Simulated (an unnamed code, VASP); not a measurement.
## Li2O: VASP beside the unnamed code

Aim: how closely do two programs agree when they are given the same cell, functional and k mesh? The cell is taken from a series of runs on this material, whose earlier steps may have relaxed or scaled it; both programs get it as it stands.

Method: plane waves, with VASP 6.6.1 beside it; single point at PBE, in the unnamed code.

## 1. Set-up

It takes space group Fm-3m (No. 225, cubic). The conventional cell has a = 4.610 Å, b = 4.610 Å, c = 4.610 Å, α = 90.00°, β = 90.00°, γ = 90.00°. Nearest to O lie 8 Li at 2.00 Å. Nearest to Li lie 4 O at 2.00 Å. Farther neighbours and most contacts between anions are not listed.

## 2. VASP: single point, PBE

A single point gives forces, pressure and levels at one fixed geometry, so differences don't come from the geometry; what else differs is listed under the comparison.

Lines of VASP's logs that name or quote its potential files are left out.

INCAR

```
SYSTEM = Li2O
PREC = Accurate
ENCUT = 700
EDIFF = 1E-06
NELM = 100
ISMEAR = 0
SIGMA = 0.01
LREAL = .FALSE.
ALGO = Normal
GGA = PE
NBANDS = 12
LORBIT = 11
LWAVE = .FALSE.
LCHARG = .FALSE.
KPAR = 2
ISIF = 2
```

POSCAR

```
Li2O
1.0
    0.0000000000      2.3050000000      2.3050000000
    2.3050000000      0.0000000000      2.3050000000
    2.3050000000      2.3050000000      0.0000000000
O Li
1 2
Direct
    0.0000000000      0.0000000000      0.0000000000
    0.7500000000      0.7500000000      0.7500000000
    0.2500000000      0.2500000000      0.2500000000
```

KPOINTS

```
Automatic mesh
0
Gamma
4 4 4
0 0 0
```

Potentials, in the order of the species: O_GW and Li_sv_GW (PBE family, release 64).

Started as:

```bash
$ mpirun -np 2 vasp_std
```

Numbers of over 12 decimals in the logs are rounded to 6 here.

Log:

```text
[banner, memory and clock lines left out]
running    2 mpi-ranks, on    1 nodes
 distrk:  each k-point on    1 cores,    2 groups
 distr:  one band on    1 cores,    1 groups

 POSCAR found type information on POSCAR O Li
 POSCAR found :  2 types and       3 ions
 LDA part: xc-table for (Slater+PW92), standard interpolation
 POSCAR, INCAR and KPOINTS ok, starting setup
 FFT: planning ... GRIDC
 FFT: planning ... GRID_SOFT
 FFT: planning ... GRID
 WAVECAR not read
 entering main loop
       N       E                     dE             d eps       ncg     rms          rms(c)
DAV:   1     0.909262634139E+02    0.90926E+02   -0.79889E+03   196   0.132E+03
DAV:   2    -0.129728544756E+02   -0.10390E+03   -0.88091E+02   196   0.413E+02
DAV:   3    -0.196871480390E+02   -0.67143E+01   -0.66420E+01   256   0.894E+01
DAV:   4    -0.198043795136E+02   -0.11723E+00   -0.11697E+00   224   0.130E+01
DAV:   5    -0.198064960578E+02   -0.21165E-02   -0.21165E-02   264   0.189E+00    0.134E+01
DAV:   6    -0.179684807839E+02    0.18380E+01   -0.92458E+00   292   0.320E+01    0.120E+01
DAV:   7    -0.179246796653E+02    0.43801E-01   -0.18521E-01   280   0.660E+00    0.768E+00
DAV:   8    -0.179200574527E+02    0.46222E-02   -0.66352E-02   220   0.492E+00    0.931E-01
DAV:   9    -0.179185949872E+02    0.14625E-02   -0.48257E-03   268   0.123E+00    0.359E-01
DAV:  10    -0.179191063551E+02   -0.51137E-03   -0.99584E-04   204   0.289E-01    0.260E-02
DAV:  11    -0.179191093619E+02   -0.30068E-05   -0.11429E-05   232   0.382E-02    0.123E-02
DAV:  12    -0.179191127009E+02   -0.33390E-05   -0.12116E-05   208   0.312E-02    0.118E-02
DAV:  13    -0.179191120834E+02    0.61756E-06   -0.19677E-06   128   0.198E-02
   1 F= -.17919112E+02 E0= -.17919112E+02  d E =-.177325E-58
```

Hardware: 2 MPI ranks of AMD EPYC 7R43 (Zen 3), shared host.

Parts of OUTCAR (step 2):

```text
ion  position               nearest neighbor table
   1  0.000  0.000  0.000-   2 2.00   3 2.00   2 2.00   2 2.00   2 2.00   3 2.00   3 2.00   3 2.00

  LATTYP: Found a face centered cubic cell.
 ALAT       =     4.6100000000

 Subroutine GETGRP returns: Found 48 space group operations
 (whereof 48 operations were pure point group operations)

The static configuration has the point symmetry O_h .

 Found      8 irreducible k-points:

   k-points           NKPTS =      8   k-points in BZ     NKDIM =      8   number of bands    NBANDS=     12

   dimension x,y,z NGX =    28 NGY =   28 NGZ =   28
   dimension x,y,z NGXF=    56 NGYF=   56 NGZF=   56

   ENCUT  =  700.0 eV  51.45 Ry    7.17 a.u.   7.03  7.03  7.03*2*pi/ulx,y,z

   NELECT =      12.0000    total number of electrons

 k-points in reciprocal lattice and weights: Automatic mesh
   0.00000000  0.00000000  0.00000000       0.016
   0.25000000  0.00000000  0.00000000       0.125
   0.50000000  0.00000000  0.00000000       0.062
   0.25000000  0.25000000  0.00000000       0.094
   0.50000000  0.25000000  0.00000000       0.375
  -0.25000000  0.25000000  0.00000000       0.188
   0.50000000  0.50000000  0.00000000       0.047
  -0.25000000  0.50000000  0.25000000       0.094

 average (electrostatic) potential at core
       1 -71.7399       2 -38.0740       3 -38.0740

 E-fermi :   0.7487

 k-point     1 :       0.0000    0.0000    0.0000
  band No.  band energies     occupation
    ...
      2     -41.9636      2.00000
      3     -14.8210      2.00000
      4       0.6360      2.00000
      5       0.6360      2.00000
      6       0.6360      2.00000
      7       5.9340      0.00000
      8      12.5999      0.00000
      9      12.5999      0.00000
     10      12.5999      0.00000
     11      19.7015      0.00000
    ...

 k-point     2 :       0.2500    0.0000    0.0000
  band No.  band energies     occupation
    ...
      2     -42.0068      2.00000
      3     -14.7167      2.00000
      4      -0.9255      2.00000
      5       0.3983      2.00000
      6       0.3983      2.00000
      7       7.3545      0.00000
      8      12.3993      0.00000
      9      13.0780      0.00000
     10      13.0780      0.00000
     11      17.4885      0.00000
    ...

 k-point     3 :       0.5000    0.0000    0.0000
  band No.  band energies     occupation
    ...
      2     -42.1185      2.00000
      3     -14.6007      2.00000
      4      -2.1497      2.00000
      5       0.1865      2.00000
      6       0.1865      2.00000
      7       9.8858      0.00000
      8      10.4913      0.00000
      9      12.7308      0.00000
     10      12.7309      0.00000
     11      18.5361      0.00000
    ...

  Total        0.1013245      0.1013245      0.1013245      0.0000000      0.0000000      0.0000000
  in kB        6.6279942      6.6279942      6.6279942      0.0000000      0.0000000      0.0000000
  external PRESSURE =       6.6279942 kB  Pullay stress =       0.0000000 kB

  energy-cutoff  :      700.00
  volume of cell :       24.49
      direct lattice vectors                 reciprocal lattice vectors
     0.000000000  2.305000000  2.305000000    -0.216919740  0.216919740  0.216919740
     2.305000000  0.000000000  2.305000000     0.216919740 -0.216919740  0.216919740
     2.305000000  2.305000000  0.000000000     0.216919740  0.216919740 -0.216919740

 POSITION                                       TOTAL-FORCE (eV/Angst)
 -----------------------------------------------------------------------------------
      0.00000      0.00000      0.00000         0.000000     -0.000000      0.000000
      3.45750      3.45750      3.45750        -0.000000     -0.000000     -0.000000
      1.15250      1.15250      1.15250         0.000000      0.000000      0.000000
 -----------------------------------------------------------------------------------
    total drift:                                0.000000      0.000000      0.000000

  FREE ENERGIE OF THE ION-ELECTRON SYSTEM (eV)
  ---------------------------------------------------
  free  energy   TOTEN  =       -17.9191120834 eV

  energy  without entropy=      -17.9191120834  energy(sigma->0) =      -17.91911208

 total charge
# of ion       s       p       d       tot
------------------------------------------
    1        1.504   3.455   0.000   4.959
    2        2.006   0.082   0.002   2.090
    3        2.006   0.082   0.002   2.090
--------------------------------------------------
tot          5.517   3.619   0.004   9.139

[... 3 further parts left out ...]
```

The run ends at a pressure of 0.66 GPa.

## 3. The unnamed code: single point, PBE

The unnamed code runs on its default PAW (the set named soft_2) files.

The same cell, functional, mesh and smearing now go to the unnamed code, which takes its cutoff from its data sets.

input.yaml

```yaml
crystal:
  lattice:
    - [0.0, 2.305, 2.305]
    - [2.305, 0.0, 2.305]
    - [2.305, 2.305, 0.0]
  atoms:
    - { symbol: O, position: [0.0, 0.0, 0.0] }
    - { symbol: Li, position: [0.75, 0.75, 0.75] }
    - { symbol: Li, position: [0.25, 0.25, 0.25] }
hamiltonian:
  xc: pbe
  pseudopotentials: { kind: paw }
kpoints:
  mp_grid: { grid: [4, 4, 4] }
  band_path:
    path:
      - [0.0, 0.0, 0.0]
      - [0.18182, 0.0, 0.18182]
      - [0.36364, 0.0, 0.36364]
      - [0.5, 0.0, 0.5]
      - [0.5, 0.09091, 0.59091]
      - [0.5, 0.18182, 0.68182]
      - [0.5, 0.25, 0.75]
      - [0.45455, 0.29545, 0.75]
      - [0.40909, 0.34091, 0.75]
      - [0.375, 0.375, 0.75]
      - [0.20455, 0.20455, 0.40909]
      - [0.06818, 0.06818, 0.13636]
      - [0.04545, 0.04545, 0.04545]
      - [0.22727, 0.22727, 0.22727]
      - [0.40909, 0.40909, 0.40909]
      - [0.51136, 0.47727, 0.51136]
      - [0.55682, 0.38636, 0.55682]
      - [0.60227, 0.29545, 0.60227]
      - [0.61364, 0.25, 0.63636]
      - [0.56818, 0.25, 0.68182]
      - [0.51136, 0.25, 0.73864]
      - [0.5, 0.29545, 0.70455]
      - [0.5, 0.38636, 0.61364]
      - [0.5, 0.47727, 0.52273]
      - [0.47727, 0.47727, 0.54545]
      - [0.43182, 0.43182, 0.63636]
      - [0.38636, 0.38636, 0.72727]
      - [0.60227, 0.20455, 0.60227]
      - [0.55682, 0.11364, 0.55682]
      - [0.5, 0.0, 0.5]
    npoints: 1
scf:
  occupations: { method: gaussian, width: 0.01 }
  n_extra_bands: 7
output:
  forces: true
  stress: true
  eigenvalues: true
  write_density: true
  write_potential: true
  elf: true
  volumetric_format: npy
```

Started as:

```bash
$ dft run input.yaml --threads 2 --pin off --max-ram 4608MiB --backend cpu --events-out ev --progress --plain --runs-dir out
```

Log:

```text
scf.n_extra_bands = 7 over 6 filled bands (N_el = 12.0): the run solves 13 bands
Engine: dft, aarch64-unknown-linux-gnu
Pseudopotentials: kind: paw
Pseudopotential: O, paw, valence charge 6, recommended cutoff 420 eV (normal), O.paw
Pseudopotential: Li, paw, valence charge 3, recommended cutoff 420 eV (normal), Li.paw
Functional definition: PBE
  parameter kappa = 0.804
  parameter beta = 0.066725
  exchange = pbe_x(kappa = kappa, mu = beta*pi^2/3)
  correlation = pbe_c(beta = beta)
Crystal: 3 atoms, lattice volume = 24.493 Å³
Basis set: ecut = 420 eV, 531 PW (Γ), exchange–correlation on 48×48×48 points (8 copies of the dense FFT grid, shifted against one another)
Bands: 13, of which v1, the nominal top of the filled ones, is band 6 counted from 1 (5 counted from 0)
Symmetry: 48 space group operations
Space group: Fm-3m (ITA 225), of the structure as read, at distance tolerance 2.9e-5 Å
k-points: 8 of 64
Non-local potential: O, projectors of the file, l = 0: 2, l = 1: 2, l = 2: 1
Non-local potential: Li, projectors of the file, l = 0: 3, l = 1: 2, l = 2: 1
PAW form: soft (Blöchl's): semilocal exchange-correlation on the pseudo side does not see the compensation charge
PAW one-centre angular grid: O, 110 points (default); XC on 64 Gauss nodes
PAW one-centre angular grid: Li, 110 points (default); XC on 64 Gauss nodes
Initial density: superposition of atomic densities (neutral atoms: chi_scale 0, normalization atom), corrected by the library's trained network
Initial wavefunctions: pseudopotential atomic-orbital guess
Functional: x = pbe(κ = 0.804, μ = 0.219515), c = pbe(β = 0.066725)
SCF iter   1: F=—  HF=-979.859626 eV  |F-HF|=—  |Δ(HF+E_count)|=         —  Δρ=5.39e-4  dr2=1.93e-5  ethr=1.77e-3  ⟨swp⟩=5.6  Hψ=531  notcnv=0
preconditioner: auto → none  [insulator: Δε(μ)=5.000 eV  Ē_g=19.423 eV  σ=0.010 eV  W_gap=1.00  n_scr=8 (ndim 8)  ℏωp=21.2 eV  f_vac=0.000  D(μ)=0.00/eV (n_scr^D=0)  ε∞_Penn≈2.2]
SCF iter   2: F=—  HF=-979.859625 eV  |F-HF|=—  |Δ(HF+E_count)|=   8.50e-7  Δρ=4.73e-4  dr2=3.57e-5  ethr=1.61e-7  ⟨swp⟩=2.0  Hψ=239  notcnv=0  defer=18
SCF iter   3: F=—  HF=-979.859635 eV  |F-HF|=—  |Δ(HF+E_count)|=   1.04e-5  Δρ=2.38e-4  dr2=8.88e-6  ethr=1.61e-7  ⟨swp⟩=2.1  Hψ=114  notcnv=0  defer=18
iter 4 did not close the SCF: its close was put off for the readings that it lacked (scf_convergence_deferred on its scf_iter line)
SCF iter   4: F=-979.859643 eV  HF=-979.859643 eV  |F-HF|=3.11e-8  |Δ(HF+E_count)|=   7.28e-6  Δρ=2.03e-5  dr2=3.01e-8  ethr=7.40e-8  ⟨swp⟩=2.0  Hψ=113  notcnv=0  defer=18
iter 5 did not close the SCF: its close was put off for the readings that it lacked (scf_convergence_deferred on its scf_iter line)
SCF iter   5: F=-979.859643 eV  HF=-979.859643 eV  |F-HF|=3.18e-12  |Δ(HF+E_count)|=   3.36e-8  Δρ=1.39e-6  dr2=2.27e-10  ethr=2.51e-10  ⟨swp⟩=2.4  Hψ=118  notcnv=0  defer=18
SCF iter   6: F=-979.859643 eV  HF=-979.859643 eV  |F-HF|=4.09e-12  |Δ(HF+E_count)|=  9.69e-11  Δρ=2.29e-7  dr2=8.14e-12  ethr=1.89e-12  ⟨swp⟩=6.0  Hψ=484  notcnv=0
SCF 1 converged in 6 iterations: F = -979.859643 eV  dr2 = 8.14e-12
  greatest PAW one-centre occupation: 1.000 electrons in one spin orbital (limit 2), on the Li atom at site 2 (counted from 0), in its partial waves of l = 0
NSCF: frozen V_eff on 30 k-points
SCF converged after 6 iterations
Free energy (F): -979.859643 eV
Harris-Foulkes:  -979.859643 eV  (|F-HF|=4.09e-12)
Internal energy: -979.859643 eV  (E = F + TS)
E sigma→0 (E₀):  -979.859643 eV
Fermi energy:    5.478152 eV
--- Per-component energies (eV) ---
  E_band       = -173.170964
  E_kinetic    = 222.829709
  E_local      = -566.677262  (includes V_loc(G=0)·N_el)
  E_nonlocal   = -18.062462
  E_hartree    = 187.381681
  E_xc         = -97.607935
  E_vxc        = -124.919086  (∫ρ·V_xc dr)
  E_paw        = -200.244483  (= ΣΔE_a)
  E_vpaw       = -61.107796  (= ΣTr[D̂ρ^β])
  E_aug_tail   = 0.002620  (compensation charges beyond the density's cutoff)
  E_ewald      = -507.481511
  E_smearing   = -0.000000  (= −TS)
  E_closure    = -0.000000  (closes the sum)
  Σ components = -979.859643   (vs F -979.859643, Δ=0.00e0)
--- Forces (eV/Å), atoms counted from 1 ---
  atom   1  O     -0.00000000     0.00000000     0.00000000
  atom   2  Li     0.00000000    -0.00000000     0.00000000
  atom   3  Li     0.00000000    -0.00000000    -0.00000000
  max |Σ_I F_I| component: 2.78e-17 eV/Å
--- Stress (GPa, compression-positive) ---
        0.866568       0.000000       0.000000
        0.000000       0.866568      -0.000000
       -0.000000       0.000000       0.866568
  P = ⅓ Tr σ = 0.8666 GPa (8.666 kbar)
--- Band table (eV; the first three rows and the last of 8) ---
  k-point 0: bands = [... 2 lower, -12.4746, 2.9773, 2.9773, 2.9773, 8.2874, 14.9536, 14.9536, 14.9536, ... 3 higher]
  k-point 1: bands = [... 2 lower, -12.3687, 1.4187, 2.7408, 2.7408, 9.7059, 14.7545, 15.4310, 15.4310, ... 3 higher]
  k-point 2: bands = [... 2 lower, -12.2510, 0.1944, 2.5292, 2.5292, 12.2346, 12.8482, 15.0846, 15.0846, ... 3 higher]
  k-point 7: bands = [... 2 lower, -12.1929, 1.1449, 1.4822, 1.4822, 10.1814, 13.4524, 17.1552, 17.1552, ... 3 higher]
```

Run time: 1 s. Hardware: 2 threads of Arm Neoverse N1, shared host; peak memory 0.24 GiB.

The column dr2 measures how far the density is from self-consistency, as an energy; F and HF (Harris–Foulkes) agree once it is small.

## 4. Side by side

Known differences besides the PAW data sets themselves: the cutoff is 420 eV in the unnamed code and 700 eV in VASP; VASP leaves aspherical gradient terms in its spheres out (LASPH is not set), the unnamed code keeps them. Total energies have different zeros and are not compared.

Both answers:

```
              quantity  unnamed  VASP  difference
        pressure (GPa)    0.87   0.66       +0.20
gap on the k mesh (eV)   5.002  4.991      +0.010
```

The unnamed code's pressure holds a Pulay correction of 0.48 GPa; VASP's holds none.

## 5. Further runs

How far does this hang on the set-up? Further runs change one program's set-up at a time, as the table lists.

```
                                                          run  difference in gap on the k mesh (eV)
                                                     as above                                 0.010
VASP with the data sets O_h and Li_sv and a cutoff of 1230 eV                                 0.012
```

## 6. Summary of results

* difference in gap on the k mesh (single point, PBE): 0.010 eV

In words: The difference in gap on the k mesh is 0.010 eV (single point, PBE), within the 0.08 eV picked in this series as the mark of a large difference. For single point, PBE: no further run halves the difference in gap on the k mesh. How closely two codes agree says nothing of how well the functional describes the real material.

[Lines on the potential files, build, host, timing and source positions are cut from VASP's logs without a mark.]

[Logs are printed without paths, hosts, clocks, repeated set-up lines and the standing remarks that a program may print on its own settings, such as how far it seeks lower states.]

[Hosts, paths, dates, database ids (printed as entryN), source tags and the programs' standing remarks are cut or masked in the printed files.]
